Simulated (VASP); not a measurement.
# Vibrations of Bi2Te2Se: a test of the settings, part 2 of 2

Aim: test the modes of Bi2Te2Se against the numerical settings. The starting structure is a computed structure from the Materials Project.

VASP 6.6.1.

Results so far: reference A1g (2) 150.2 cm⁻¹.

## (3) Modes with a 3×3×3 mesh

Level of this step: LDA; plane waves and PAW (Bi_d, Te, Se) (VASP).

Against step 2 the input has a 3×3×3 mesh (also changed: KPAR).

INCAR

```
SYSTEM = Bi2Te2Se
PREC = Accurate
ENCUT = 450
EDIFF = 1E-08
NELM = 100
ISMEAR = 0
SIGMA = 0.03
LREAL = .FALSE.
ALGO = Normal
GGA = CA
NBANDS = 30
LORBIT = 11
LWAVE = .FALSE.
LCHARG = .FALSE.
KPAR = 2
IBRION = 6
NFREE = 2
POTIM = 0.015
NSW = 1
ISIF = 2
```

POSCAR

```
Bi2Te2Se
1.0
   -4.2678582106      0.0000000000      0.0000000000
    2.1339291053     -3.6960736302      0.0000000000
    2.1339291053      1.2320245434      9.7643333947
Bi Te Se
2 2 1
Direct
    0.7898669233      0.3949334617      0.1848003850
    0.2101330767      0.6050665383      0.8151996150
    0.5766715392      0.7883357695      0.3650073087
    0.4233284608      0.2116642305      0.6349926913
    0.0000000000      0.0000000000      0.0000000000
```

KPOINTS

```
Automatic mesh
0
Gamma
3 3 3
0 0 0
```

PAW data sets: Bi_d, Te and Se (LDA family, release 64).

Launch:

```
mpirun -np 8 vasp_std
```

What it wrote:

```text
[banner, memory and clock lines left out]
running    8 mpi-ranks, on    1 nodes
[...]
[... a notice as in an earlier step ...]

 LDA part: xc-table for (Slater(with rela. corr.)+CA(PZ))
 , standard interpolation
|                                                                             |
|           W    W    AA    RRRRR   N    N  II  N    N   GGGG   !!!           |
|           W    W   A  A   R    R  NN   N  II  NN   N  G    G  !!!           |
|           W    W  A    A  R    R  N N  N  II  N N  N  G       !!!           |
|           W WW W  AAAAAA  RRRRR   N  N N  II  N  N N  G  GGG   !            |
|           WW  WW  A    A  R   R   N   NN  II  N   NN  G    G                |
|           W    W  A    A  R    R  N    N  II  N    N   GGGG   !!!           |
|                                                                             |
|     The number of bands has been changed from the values supplied in        |
|     The orbitals not found in the WAVECAR file will be initialized with     |
[...]
DAV:   4    -0.225633055661E+02   -0.19347E+01   -0.19279E+01   424   0.315E+01
[...]
DAV:  14    -0.222458010228E+02    0.17698E-05   -0.24387E-06   416   0.921E-03    0.760E-03
DAV:  15    -0.222458008392E+02    0.18364E-06   -0.16021E-06   400   0.481E-03    0.143E-03
DAV:  16    -0.222458008457E+02   -0.65183E-08   -0.80707E-08   360   0.193E-03
   1 F= -.22245801E+02 E0= -.22245515E+02  d E =-.572679E-03
[... from here on, the cycles between the ionic steps are left out ...]
   2 F= -.22245429E+02 E0= -.22245142E+02  d E =-.574370E-03
   3 F= -.22245418E+02 E0= -.22245131E+02  d E =-.574292E-03
   4 F= -.22246554E+02 E0= -.22246358E+02  d E =-.391849E-03
   5 F= -.22243725E+02 E0= -.22243428E+02  d E =-.592147E-03
   6 F= -.22245329E+02 E0= -.22245043E+02  d E =-.571130E-03
   7 F= -.22245329E+02 E0= -.22245044E+02  d E =-.571305E-03
   8 F= -.22243705E+02 E0= -.22243403E+02  d E =-.602671E-03
   9 F= -.22246808E+02 E0= -.22246576E+02  d E =-.463248E-03
  10 F= -.22245464E+02 E0= -.22245177E+02  d E =-.573319E-03
  11 F= -.22245464E+02 E0= -.22245177E+02  d E =-.573321E-03
  12 F= -.22245356E+02 E0= -.22245084E+02  d E =-.545090E-03
  13 F= -.22245356E+02 E0= -.22245084E+02  d E =-.545007E-03
 Finite differences progress:
  Degree of freedom:   6/  6
  Displacement:        2/  2
  Total:              12/ 12
```

Elapsed: 60 s, on 8 MPI ranks of AMD EPYC 7R43, shared host; peak memory 1.5 GiB; 7.8 min of CPU time.

From OUTCAR (step 3):

```text
  Total        0.6147626      0.6147626     -1.0569491      0.0000000      0.0000000      0.0000000
  in kB        6.3947686      6.3947686    -10.9943980      0.0000000      0.0000000      0.0000000
  external PRESSURE =       0.5983797 kB  Pullay stress =       0.0000000 kB

 POSITION                                       TOTAL-FORCE (eV/Angst)
 -----------------------------------------------------------------------------------
     -2.13393     -1.23202      1.80445        -0.000000     -0.000000      0.089738
      2.13393     -1.23202      7.95988        -0.000000      0.000000     -0.099699
     -0.00000     -2.46405      3.56405         0.000000     -0.000000     -0.127567
      0.00000     -0.00000      6.20028        -0.000000     -0.000000      0.078268
      0.00000      0.00000     -0.01500        -0.000000     -0.000000      0.059260
 -----------------------------------------------------------------------------------
    total drift:                               -0.000004     -0.000002      0.000010

  FREE ENERGIE OF THE ION-ELECTRON SYSTEM (eV)
  ---------------------------------------------------
  free  energy   TOTEN  =       -22.2453562619 eV

  energy  without entropy=      -22.2448112545  energy(sigma->0) =      -22.24508376

[... 1 part as in an earlier step ...]

[... 2 further parts left out ...]
[key lines of the parts left out:]
E-fermi :   6.2059
```

The last energy, forces and stress in OUTCAR belong to the last displaced cell, not to that of POSCAR.

With a 3×3×3 mesh the modes are at the top A1g (2) 143.8, A2u (2) 133.2 cm⁻¹, at the bottom A1g (1) 65.4, Eg (1) 41.8 cm⁻¹, with 4 more of the listed ones between; the largest shift is -45.3 cm⁻¹, in A2u (1), from the reference.

## (4) Modes with a cutoff of 240 eV

Against step 2 the input has ENCUT = 240.

Edit INCAR of step 3 so:

```diff
@@ -2,3 +2,3 @@
 PREC = Accurate
-ENCUT = 450
+ENCUT = 240
 EDIFF = 1E-08
@@ -14,3 +14,3 @@
 LCHARG = .FALSE.
-KPAR = 2
+KPAR = 8
 IBRION = 6
```

POSCAR is that of step 3.

KPOINTS

```
Automatic mesh
0
Gamma
6 6 6
0 0 0
```

Launch:

```
mpirun -np 8 vasp_std
```

What it wrote:

```text
[banner, memory and clock lines left out]
running    8 mpi-ranks, on    1 nodes
[...]
[... a notice as in an earlier step ...]

 LDA part: xc-table for (Slater(with rela. corr.)+CA(PZ))
 , standard interpolation
 POSCAR, INCAR and KPOINTS ok, starting setup
[...]
entering main loop
       N       E                     dE             d eps       ncg     rms          rms(c)
DAV:   1     0.312873573511E+03    0.31287E+03   -0.15168E+04  2072   0.906E+02
DAV:   2     0.362905985967E+01   -0.30924E+03   -0.29927E+03  2214   0.295E+02
DAV:   3    -0.219365761926E+02   -0.25566E+02   -0.24962E+02  2410   0.985E+01
DAV:   4    -0.226952966264E+02   -0.75872E+00   -0.75468E+00  2304   0.176E+01
[...]
DAV:  14    -0.222914675169E+02    0.20970E-06   -0.46229E-07  2312   0.448E-03    0.142E-03
DAV:  15    -0.222914675258E+02   -0.88839E-08   -0.15886E-07  1878   0.150E-03    0.573E-04
DAV:  16    -0.222914675236E+02    0.22410E-08   -0.78994E-09  1226   0.685E-04
   1 F= -.22291468E+02 E0= -.22291463E+02  d E =-.870836E-05
[... from here on, the cycles between the ionic steps are left out ...]
   2 F= -.22291113E+02 E0= -.22291109E+02  d E =-.876442E-05
   3 F= -.22291120E+02 E0= -.22291116E+02  d E =-.876620E-05
   4 F= -.22290601E+02 E0= -.22290599E+02  d E =-.422926E-05
   5 F= -.22290575E+02 E0= -.22290570E+02  d E =-.107954E-04
   6 F= -.22291021E+02 E0= -.22291017E+02  d E =-.865307E-05
   7 F= -.22291022E+02 E0= -.22291018E+02  d E =-.866147E-05
   8 F= -.22290809E+02 E0= -.22290804E+02  d E =-.103511E-04
   9 F= -.22290725E+02 E0= -.22290722E+02  d E =-.577893E-05
  10 F= -.22291129E+02 E0= -.22291125E+02  d E =-.872667E-05
  11 F= -.22291129E+02 E0= -.22291125E+02  d E =-.872562E-05
  12 F= -.22290983E+02 E0= -.22290979E+02  d E =-.814509E-05
  13 F= -.22290983E+02 E0= -.22290979E+02  d E =-.814506E-05
 Finite differences progress:
  Degree of freedom:   6/  6
  Displacement:        2/  2
  Total:              12/ 12
```

Run time: 2.9 min. Hardware: 8 MPI ranks; peak memory 3.2 GiB.

From OUTCAR (step 4):

```text
  Total       -0.5923824     -0.5923824     -0.6077663      0.0000000      0.0000000      0.0000000
  in kB       -6.1619689     -6.1619689     -6.3219932      0.0000000      0.0000000      0.0000000
  external PRESSURE =      -6.2153103 kB  Pullay stress =       0.0000000 kB

 POSITION                                       TOTAL-FORCE (eV/Angst)
 -----------------------------------------------------------------------------------
     -2.13393     -1.23202      1.80445         0.000000      0.000000     -0.017400
      2.13393     -1.23202      7.95988        -0.000000      0.000000     -0.020000
     -0.00000     -2.46405      3.56405         0.000000      0.000000     -0.010721
      0.00000     -0.00000      6.20028        -0.000000      0.000000     -0.016523
      0.00000      0.00000     -0.01500         0.000000     -0.000000      0.064644
 -----------------------------------------------------------------------------------
    total drift:                                0.000006      0.000003     -0.000389

  FREE ENERGIE OF THE ION-ELECTRON SYSTEM (eV)
  ---------------------------------------------------
  free  energy   TOTEN  =       -22.2909834941 eV

  energy  without entropy=      -22.2909753491  energy(sigma->0) =      -22.29097942

[... 1 part as in an earlier step ...]

[... 2 further parts left out ...]
[key lines of the parts left out:]
E-fermi :   6.2082
```

With a cutoff of 240 eV the modes are at the top A1g (2) 150.3, A2u (2) 135.9 cm⁻¹, at the bottom A1g (1) 64.8, Eg (1) 42.4 cm⁻¹, with 4 more of the listed ones between; the largest shift is +1.1 cm⁻¹, in Eg (1), from the reference.

## (5) Modes with an 8×8×8 mesh

Against step 2 the input has an 8×8×8 mesh.

Edit INCAR of step 4 so:

```diff
@@ -2,3 +2,3 @@
 PREC = Accurate
-ENCUT = 240
+ENCUT = 450
 EDIFF = 1E-08
```

POSCAR is that of step 4.

KPOINTS

```
Automatic mesh
0
Gamma
8 8 8
0 0 0
```

Launch:

```
mpirun -np 8 vasp_std
```

What it wrote:

```text
[... set-up lines as in an earlier step ...]
 entering main loop
       N       E                     dE             d eps       ncg     rms          rms(c)
DAV:   1     0.425608332814E+03    0.42561E+03   -0.20783E+04  3908   0.144E+03
DAV:   2     0.245539104556E+02   -0.40105E+03   -0.38812E+03  4110   0.385E+02
DAV:   3    -0.206628818462E+02   -0.45217E+02   -0.43255E+02  5018   0.142E+02
DAV:   4    -0.226339256574E+02   -0.19710E+01   -0.19521E+01  4474   0.309E+01
[...]
DAV:  14    -0.222984043808E+02    0.24251E-06   -0.47140E-07  4816   0.566E-03    0.160E-03
DAV:  15    -0.222984043892E+02   -0.84547E-08   -0.20340E-07  3854   0.186E-03    0.698E-04
DAV:  16    -0.222984043856E+02    0.36589E-08   -0.14394E-08  2798   0.105E-03
   1 F= -.22298404E+02 E0= -.22298403E+02  d E =-.274143E-05
[... from here on, the cycles between the ionic steps are left out ...]
   2 F= -.22298070E+02 E0= -.22298068E+02  d E =-.276018E-05
   3 F= -.22298059E+02 E0= -.22298058E+02  d E =-.276060E-05
   4 F= -.22297469E+02 E0= -.22297468E+02  d E =-.128344E-05
   5 F= -.22297566E+02 E0= -.22297564E+02  d E =-.349468E-05
   6 F= -.22297959E+02 E0= -.22297957E+02  d E =-.272338E-05
   7 F= -.22297959E+02 E0= -.22297958E+02  d E =-.272600E-05
   8 F= -.22297768E+02 E0= -.22297767E+02  d E =-.331366E-05
   9 F= -.22297639E+02 E0= -.22297638E+02  d E =-.178093E-05
  10 F= -.22298063E+02 E0= -.22298061E+02  d E =-.274754E-05
  11 F= -.22298063E+02 E0= -.22298061E+02  d E =-.274714E-05
  12 F= -.22297923E+02 E0= -.22297922E+02  d E =-.256454E-05
  13 F= -.22297923E+02 E0= -.22297922E+02  d E =-.256454E-05
 Finite differences progress:
  Degree of freedom:   6/  6
  Displacement:        2/  2
  Total:              12/ 12
```

Run time: 13 min. Hardware: 8 MPI ranks; peak memory 11 GiB; 1.7 h of CPU time.

OUTCAR, selected parts (step 5):

```text
  Total        0.0177824      0.0177824      0.0578834      0.0000000     -0.0000000      0.0000000
  in kB        0.1849725      0.1849725      0.6021035      0.0000000     -0.0000000      0.0000000
  external PRESSURE =       0.3240161 kB  Pullay stress =       0.0000000 kB

 POSITION                                       TOTAL-FORCE (eV/Angst)
 -----------------------------------------------------------------------------------
     -2.13393     -1.23202      1.80445        -0.000000      0.000000     -0.021942
      2.13393     -1.23202      7.95988        -0.000000     -0.000000     -0.016314
     -0.00000     -2.46405      3.56405        -0.000000      0.000000     -0.008529
      0.00000     -0.00000      6.20028        -0.000000      0.000000     -0.017322
      0.00000      0.00000     -0.01500         0.000000     -0.000000      0.064106
 -----------------------------------------------------------------------------------
    total drift:                               -0.000004     -0.000002      0.000193

  FREE ENERGIE OF THE ION-ELECTRON SYSTEM (eV)
  ---------------------------------------------------
  free  energy   TOTEN  =       -22.2979233356 eV

  energy  without entropy=      -22.2979207710  energy(sigma->0) =      -22.29792205

[... 1 part as in an earlier step ...]

[... 2 further parts left out ...]
[key lines of the parts left out:]
E-fermi :   6.2096
```

With an 8×8×8 mesh the modes are at the top A1g (2) 149.2, A2u (2) 137.5 cm⁻¹, at the bottom A1g (1) 64.8, Eg (1) 41.4 cm⁻¹, with 4 more of the listed ones between; the largest shift is +1.7 cm⁻¹, in A2u (2), from the reference.

## (6) Comparison

| run | A1g (2) | A2u (2) | A2u (1) | Eu (2) | Eg (2) | Eu (1) | A1g (1) | Eg (1) | core minutes |
| --- | --- | --- | --- | --- | --- | --- | --- | --- | --- |
| reference | 150.2 | 135.8 | 128.8 | 118.2 | 113.8 | 81.4 | 64.8 | 41.3 | 42.7 |
| a 3×3×3 mesh | 143.8 | 133.2 | 83.5 | 119.2 | 117.8 | 84.3 | 65.4 | 41.8 | 8.0 |
| a cutoff of 240 eV | 150.3 | 135.9 | 128.4 | 118.0 | 114.0 | 81.6 | 64.8 | 42.4 | 23.3 |
| an 8×8×8 mesh | 149.2 | 137.5 | 128.2 | 118.2 | 113.8 | 81.0 | 64.8 | 41.4 | 105.0 |

Modes are in cm⁻¹, degenerate ones as one, matched between runs by symmetry and order. A number in brackets counts the listed modes of one symmetry from the lowest. The symmetry labels come from an automatic analysis and can be wrong where levels nearly coincide. Core minutes are wall time times ranks of the run shown, on a shared host.

## (7) Summary of results

```
A1g (2), reference          : 150.2 cm⁻¹
Eg (1), reference           : 41.3 cm⁻¹
A1g (2), a 3×3×3 mesh       : 143.8 cm⁻¹
Eg (1), a 3×3×3 mesh        : 41.8 cm⁻¹
A1g (2), a cutoff of 240 eV : 150.3 cm⁻¹
Eg (1), a cutoff of 240 eV  : 42.4 cm⁻¹
A1g (2), an 8×8×8 mesh      : 149.2 cm⁻¹
Eg (1), an 8×8×8 mesh       : 41.4 cm⁻¹
```

In words: The largest change comes with a 3×3×3 mesh: -45.3 cm⁻¹ in A2u (1). On finer settings the modes change by up to +1.7 cm⁻¹ in A2u (2) with an 8×8×8 mesh. Other changes move the modes by more: -45.3 cm⁻¹ in A2u (1) with a 3×3×3 mesh. The frequencies are harmonic, and the splitting of polar modes by their long-range field is left out. Further runs on this material are not shown.

[Lines on the potential files, build, host, timing and source positions are cut from VASP's logs without a mark.]

[Logs are printed without paths, hosts, clocks, repeated set-up lines and the standing remarks that a program may print on its own settings, such as how far it seeks lower states.]

[Hosts, paths, dates, database ids (printed as entryN), source tags and the programs' standing remarks are cut or masked in the printed files.]
